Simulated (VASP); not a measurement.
# Pt3W (I4/mmm) in VASP: single point with r2SCAN

Aim: the single point of Pt3W with r2SCAN.

Program: VASP 6.6.1. These are calculated values, not measurements. Logs are shortened: lines on timing, memory, paths and dates and some standing lists are left out, and cuts for length are marked.

## (1) The cell of the first run

The structure is tetragonal, space group I4/mmm (No. 139). The conventional cell has a = 3.890 Å, b = 3.890 Å, c = 8.031 Å, α = 90.00°, β = 90.00°, γ = 90.00°. Within 3.6 Å of Pt (site symmetry -4m2) lie 8 Pt at 2.75 to 2.80 Å and 4 W at 2.80 Å. Pt (site symmetry 4/mmm) has 4 W at 2.75 Å and 8 Pt at 2.80 Å within 3.6 Å. W (site symmetry 4/mmm) has 12 Pt at 2.75 to 2.80 Å within 3.6 Å.

## (2) Single point, r2SCAN

Input file POSCAR:

```
Pt3W
1.0
   -1.9449698291      1.9449698291      4.0156968315
    1.9449698291     -1.9449698291      4.0156968315
    1.9449698291      1.9449698291     -4.0156968315
Pt W
3 1
Direct
    0.7500000000      0.2500000000      0.5000000000
    0.2500000000      0.7500000000      0.5000000000
    0.5000000000      0.5000000000      0.0000000000
    0.0000000000      0.0000000000      0.0000000000
```

Input file INCAR.step1:

```
PREC     = Accurate       # precision mode
ENCUT    = 520            # plane-wave cutoff, eV
ISMEAR   = 0              # smearing method
SIGMA    = 0.1            # smearing width, eV
LREAL    = F              # projectors in reciprocal space
LASPH    = T              # aspherical terms in the spheres
NELM     = 80             # most SCF steps
NBANDS   = 30             # bands
GGA      = PE             # functional
ALGO     = Normal         # electronic algorithm
EDIFF    = 1E-4           # SCF threshold, eV
LWAVE    = T              # write WAVECAR
LCHARG   = F              # write CHGCAR
```

Input file INCAR.step2:

```
PREC     = Accurate       # precision mode
ENCUT    = 520            # plane-wave cutoff, eV
EDIFF    = 1E-7           # SCF threshold, eV
ISMEAR   = 0              # smearing method
SIGMA    = 0.1            # smearing width, eV
LREAL    = F              # projectors in reciprocal space
LASPH    = T              # aspherical terms in the spheres
NELM     = 80             # most SCF steps
ALGO     = Normal         # electronic algorithm
ISIF     = 2              # what is computed and relaxed
LWAVE    = F              # write WAVECAR
LCHARG   = F              # write CHGCAR
METAGGA  = R2SCAN         # meta-GGA
LMIXTAU  = T            
NBANDS   = 30             # bands
ISTART   = 1
```

Input file KPOINTS:

```
Automatic mesh
0
Gamma
  16 16 16
```

Potentials or basis: VASP PAW PBE potentials, release 64 (Pt, W_sv).

Run with:

```
cat potpaw_PBE.64/Pt/POTCAR potpaw_PBE.64/W_sv/POTCAR > POTCAR
cp INCAR.step1 INCAR
mpirun -np 1 vasp_std > vasp.out
cp INCAR.step2 INCAR
mpirun -np 1 vasp_std > vasp.out
```

OUTCAR:

```text
PREC = Accurate
   ENCUT = 520
   EDIFF = 1E-7
   ISMEAR = 0
   LREAL = F
   LASPH = T
   NELM = 80
   ISIF = 2
   METAGGA = R2SCAN
   ISTART = 1

 ion  position               nearest neighbor table
   1  0.750  0.250  0.500-   2 2.75   2 2.75   2 2.75   2 2.75   4 2.80   3 2.80   4 2.80   3 2.80
                             3 2.80   3 2.80   4 2.80   4 2.80
   2  0.250  0.750  0.500-   1 2.75   1 2.75   1 2.75   1 2.75   4 2.80   3 2.80   4 2.80   3 2.80
                             4 2.80   4 2.80   3 2.80   3 2.80
   3  0.500  0.500  0.000-   4 2.75   4 2.75   4 2.75   4 2.75   2 2.80   1 2.80   2 2.80   1 2.80
                             2 2.80   2 2.80   1 2.80   1 2.80
   4  0.000  0.000  0.000-   3 2.75   3 2.75   3 2.75   3 2.75   2 2.80   1 2.80   2 2.80   1 2.80
                             1 2.80   1 2.80   2 2.80   2 2.80

  LATTYP: Found a body centered tetragonal cell.
 ALAT       =     3.8899396582
 C/A-ratio  =     2.0646576473

  Lattice vectors:

 A1 = (  -1.9449698291,   1.9449698291,   4.0156968315)
 A2 = (   1.9449698291,  -1.9449698291,   4.0156968315)
 A3 = (   1.9449698291,   1.9449698291,  -4.0156968315)

Analysis of symmetry for initial positions (statically):
=====================================================================
 Subroutine PRICEL returns:
 Original cell was already a primitive cell.

 Routine SETGRP: Setting up the symmetry group for a
 body centered tetragonal supercell.

 Subroutine GETGRP returns: Found 16 space group operations
 (whereof 16 operations were pure point group operations)
 out of a pool of 16 trial point group operations.

The static configuration has the point symmetry D_4h.

Analysis of symmetry for dynamics (positions and initial velocities):
=====================================================================
 Subroutine PRICEL returns:
 Original cell was already a primitive cell.

 Routine SETGRP: Setting up the symmetry group for a
 body centered tetragonal supercell.

 Subroutine GETGRP returns: Found 16 space group operations
 (whereof 16 operations were pure point group operations)
 out of a pool of 16 trial point group operations.

The dynamic configuration has the point symmetry D_4h.

 Subroutine INISYM returns: Found 16 space group operations
 (whereof 16 operations are pure point group operations),
 and found     1 'primitive' translations

----------------------------------------------------------------------------------------

                                     Primitive cell

  volume of cell :      60.7640

  direct lattice vectors                    reciprocal lattice vectors
    -1.944969829  1.944969829  4.015696831     0.000000000  0.257073396  0.124511391
     1.944969829 -1.944969829  4.015696831     0.257073396  0.000000000  0.124511391
     1.944969829  1.944969829 -4.015696831     0.257073396  0.257073396  0.000000000

  length of vectors
     4.867405501  4.867405501  4.867405501     0.285639314  0.285639314  0.363556684

  position of ions in fractional coordinates (direct lattice)
     0.750000000  0.250000000  0.500000000
     0.250000000  0.750000000  0.500000000
     0.500000000  0.500000000  0.000000000
     0.000000000  0.000000000  0.000000000

  ion indices of the primitive-cell ions
   primitive index   ion index
                 1           1
                 2           2
                 3           3
                 4           4

----------------------------------------------------------------------------------------

 KPOINTS: Automatic mesh

Automatic generation of k-mesh.
 Grid dimensions read from file:
 generate k-points for:   16   16   16

 Generating k-lattice:

  Cartesian coordinates                     Fractional coordinates (reciprocal lattice)
     0.000000000  0.016067087  0.007781962     0.062500000  0.000000000  0.000000000
     0.016067087  0.000000000  0.007781962     0.000000000  0.062500000  0.000000000
     0.016067087  0.016067087  0.000000000     0.000000000  0.000000000  0.062500000

  Length of vectors
     0.017852457  0.017852457  0.022722293

  Shift w.r.t. Gamma in fractional coordinates (k-lattice)
     0.000000000  0.000000000  0.000000000

 Subroutine IBZKPT returns following result:
 ===========================================

 Found    349 irreducible k-points:

 Following reciprocal coordinates:
            Coordinates               Weight
  0.000000  0.000000  0.000000      1.000000
  0.062500  0.000000 -0.000000      8.000000
  0.125000  0.000000 -0.000000      8.000000
  0.187500  0.000000  0.000000      8.000000
  0.250000  0.000000 -0.000000      8.000000
  0.312500  0.000000  0.000000      8.000000
[... 16 lines left out ...]
 -0.125000  0.062500  0.000000     16.000000
 -0.062500  0.062500  0.000000      4.000000
 [... further k-points ...]
   k-points           NKPTS =    349   k-points in BZ     NKDIM =    349   number of bands    NBANDS=     30
   number of dos      NEDOS =    301   number of ions     NIONS =      4
   total plane-waves  NPLWV =  46656
   dimension x,y,z NGX =    36 NGY =   36 NGZ =   36
   dimension x,y,z NGXF=    72 NGYF=   72 NGZF=   72
   ions per type =               3   1
   NGX,Y,Z   is equivalent  to a cutoff of  12.30, 12.30, 12.30 a.u.
   NGXF,Y,Z  is equivalent  to a cutoff of  24.59, 24.59, 24.59 a.u.
 SYSTEM =  unknown system
   PREC   = accura    normal or accurate (medium, high low for compatibility)
   ISTART =      1    job   : 0-new  1-cont  2-samecut
   ICHARG =      0    charge: 1-file 2-atom 10-const
   ISPIN  =      1    spin polarized calculation?
   LNONCOLLINEAR =      F non collinear calculations
   LSORBIT =      F    spin-orbit coupling
   LASPH  =      T    aspherical Exc in radial PAW
   ENCUT  =  520.0 eV  38.22 Ry    6.18 a.u.   9.05  9.05  9.05*2*pi/ulx,y,z
   NELM   =     80;   NELMIN=  2; NELMDL=  0     # of ELM steps
   EDIFF  = 0.1E-06   stopping-criterion for ELM
   LREAL  =      F    real-space projection
   EDIFFG = 0.1E-05   stopping-criterion for IOM
   NSW    =      0    number of steps for IOM
   IBRION =     -1    ionic relax: 0-MD 1-quasi-New 2-CG
   NFREE  =      0    steps in history (QN), initial steepest desc. (CG)
   ISIF   =      2    stress and relaxation
   ISYM   =      2    0-nonsym 1-usesym 2-fastsym
   POTIM  = 0.5000    time-step for ionic-motion
   TEBEG  =    0.0;   TEEND  =   0.0 temperature during run
   PSTRESS=    0.0 pullay stress
   NELECT =      44.0000    total number of electrons
   NUPDOWN=      -1.0000    fix difference up-down
   EMIN   =  10.00;   EMAX   =-10.00  energy-range for DOS
   EFERMI =   0.00;   METHOD = LEGACY
   ISMEAR =     0;   SIGMA  =   0.10  broadening in eV -4-tet -1-fermi 0-gaus
   EFERMI_NEDOS =   21; number of points for ismear=-14 and -15
   IALGO  =     38    algorithm
   IMIX   =      4    mixing-type and parameters
     AMIX     =   0.40;   BMIX     =  1.00
     AMIX_MAG =   1.60;   BMIX_MAG =  1.00
  volume/ion in A,a.u.               =      15.19       102.51
  Fermi-wavevector in a.u.,A,eV,Ry     =   1.470089  2.778065 29.404373  2.161160
  Thomas-Fermi vector in A             =   2.585388
   LORBIT       =      0    0 simple, 1 ext, 2 COOP (PROOUT), +10 PAW based schemes
   METAGGA = R2SCAN    functional components
   LHFCALC =     F    Hartree Fock is set to
   AEXX    =    0.0000 exact exchange contribution
   IVDW    =     0    specifies the selected vdW correction
   LEPSILON=     F    determine dielectric tensor
   LRPA    =     F    only Hartree local field effects (RPA)
 non-spin polarized calculation
 Gauss-broadening in eV      SIGMA  =   0.10
  energy-cutoff  :      520.00
  volume of cell :       60.76
 maximum number of plane-waves:      1655
   NGX = 19   NGY = 19   NGZ = 19

 number of electron      43.9999999 magnetization

 Free energy of the ion-electron system (eV)
  ---------------------------------------------------
  ext. energy  EPLUGINS =         0.00000000
  ---------------------------------------------------
  free energy    TOTEN  =      -206.84332114 eV

  energy without entropy =     -206.83079666  energy(sigma->0) =     -206.83705890

 E-fermi :  11.6807     XC(G=0): -14.8029

 val. band max:       11.6716774329   @ k =  -0.0625   0.1250   0.0625
 cond. band min:      11.6863457329   @ k =  -0.1250   0.1875   0.0625
 fundamental gap:      0.0146683000
 Fermi energy:        11.6806841588

 k-point     1 :       0.0000    0.0000    0.0000
  band No.  band energies     occupation
      1     -65.3478      2.00000
      2     -28.9106      2.00000
      3     -28.7876      2.00000
      4     -28.7876      2.00000
      5       0.6774      2.00000
      6       3.9246      2.00000
[... 22 lines left out ...]
     29      20.1648      0.00000
     30      20.7179      0.00000

 k-point     2 :       0.0625    0.0000   -0.0000
  band No.  band energies     occupation
      1     -65.3478      2.00000
      2     -28.9107      2.00000
      3     -28.7886      2.00000
      4     -28.7877      2.00000
      5       0.7494      2.00000
      6       3.9744      2.00000
[... 22 lines left out ...]
     29      20.1908      0.00000
     30      20.7816      0.00000

 k-point     3 :       0.1250    0.0000   -0.0000
  band No.  band energies     occupation
      1     -65.3477      2.00000
      2     -28.9110      2.00000
      3     -28.7915      2.00000
      4     -28.7882      2.00000
      5       0.9626      2.00000
      6       4.1216      2.00000
[... 22 lines left out ...]
     29      20.3305      0.00000
     30      20.8355      0.00000

 k-point     4 :       0.1875    0.0000    0.0000
  band No.  band energies     occupation
      1     -65.3476      2.00000
      2     -28.9114      2.00000
      3     -28.7959      2.00000
      4     -28.7889      2.00000
      5       1.3085      2.00000
      6       4.3593      2.00000
[... 616 lines left out ...]
     29      20.0001      0.00000
     30      20.2596      0.00000

 k-point    23 :      -0.1250    0.0625    0.0000
  band No.  band energies     occupation
      1     -65.3477      2.00000
      2     -28.9108      2.00000
      3     -28.7922      2.00000
      4     -28.7887      2.00000
      5       0.9792      2.00000
      6       4.1385      2.00000
[... 22 lines left out ...]
     29      19.9318      0.00000
     30      20.1371      0.00000

 k-point    24 :      -0.0625    0.0625    0.0000
  band No.  band energies     occupation
      1     -65.3478      2.00000
      2     -28.9106      2.00000
      3     -28.7894      2.00000
      4     -28.7881      2.00000
      5       0.7937      2.00000
      6       4.0108      2.00000
[... 22 lines left out ...]
     29      19.9008      0.00000
     30      20.2339      0.00000

 [... further k-points ...]

------------------------ aborting loop because EDIFF is reached ----------------------------------------

  FORCE on cell =-STRESS in cart. coord.  units (eV):
  Direction    XX          YY          ZZ          XY          YZ          ZX
  --------------------------------------------------------------------------------------
  -------------------------------------------------------------------------------------
  Total        0.3964706      0.3964706      0.4084561      0.0000000      0.0000000      0.0000000
  in kB       10.4538173     10.4538173     10.7698428      0.0000000      0.0000000      0.0000000
  external PRESSURE =      10.5591591 kB  Pullay stress =       0.0000000 kB

 VOLUME and BASIS-vectors are now :
 -----------------------------------------------------------------------------
  energy-cutoff  :      520.00
  volume of cell :       60.76
      direct lattice vectors                 reciprocal lattice vectors
    -1.944969829  1.944969829  4.015696831     0.000000000  0.257073396  0.124511391
     1.944969829 -1.944969829  4.015696831     0.257073396  0.000000000  0.124511391
     1.944969829  1.944969829 -4.015696831     0.257073396  0.257073396  0.000000000

 POSITION                                       TOTAL-FORCE (eV/Angst)
 -----------------------------------------------------------------------------------
     -0.00000      1.94497      2.00785         0.000000      0.000000     -0.000000
      1.94497     -0.00000      2.00785         0.000000     -0.000000      0.000000
      0.00000      0.00000      4.01570        -0.000000      0.000000     -0.000000
      0.00000      0.00000      0.00000        -0.000000      0.000000     -0.000000
 -----------------------------------------------------------------------------------
    total drift:                               -0.000000      0.000000      0.000000

  FREE ENERGIE OF THE ION-ELECTRON SYSTEM (eV)
  ---------------------------------------------------
  free  energy   TOTEN  =      -206.8433211414 eV

  energy  without entropy=     -206.8307966598  energy(sigma->0) =     -206.83705890
```

Run time: 66 min. Hardware: 1 thread of Oxide Virtual Turin-like, shared host; peak memory 0.61 GiB.

What came out:

```
Free energy            : -206.8433 eV
Pressure               : 1.1 GPa
Band gap on the k mesh : zero (bands 22 and 23 overlap by 2.22 eV)
```

Caveat: the PAW data sets were made with another functional, which shifts forces and pressure a little; spin-orbit coupling is left out, which moves the levels of the heavy elements.
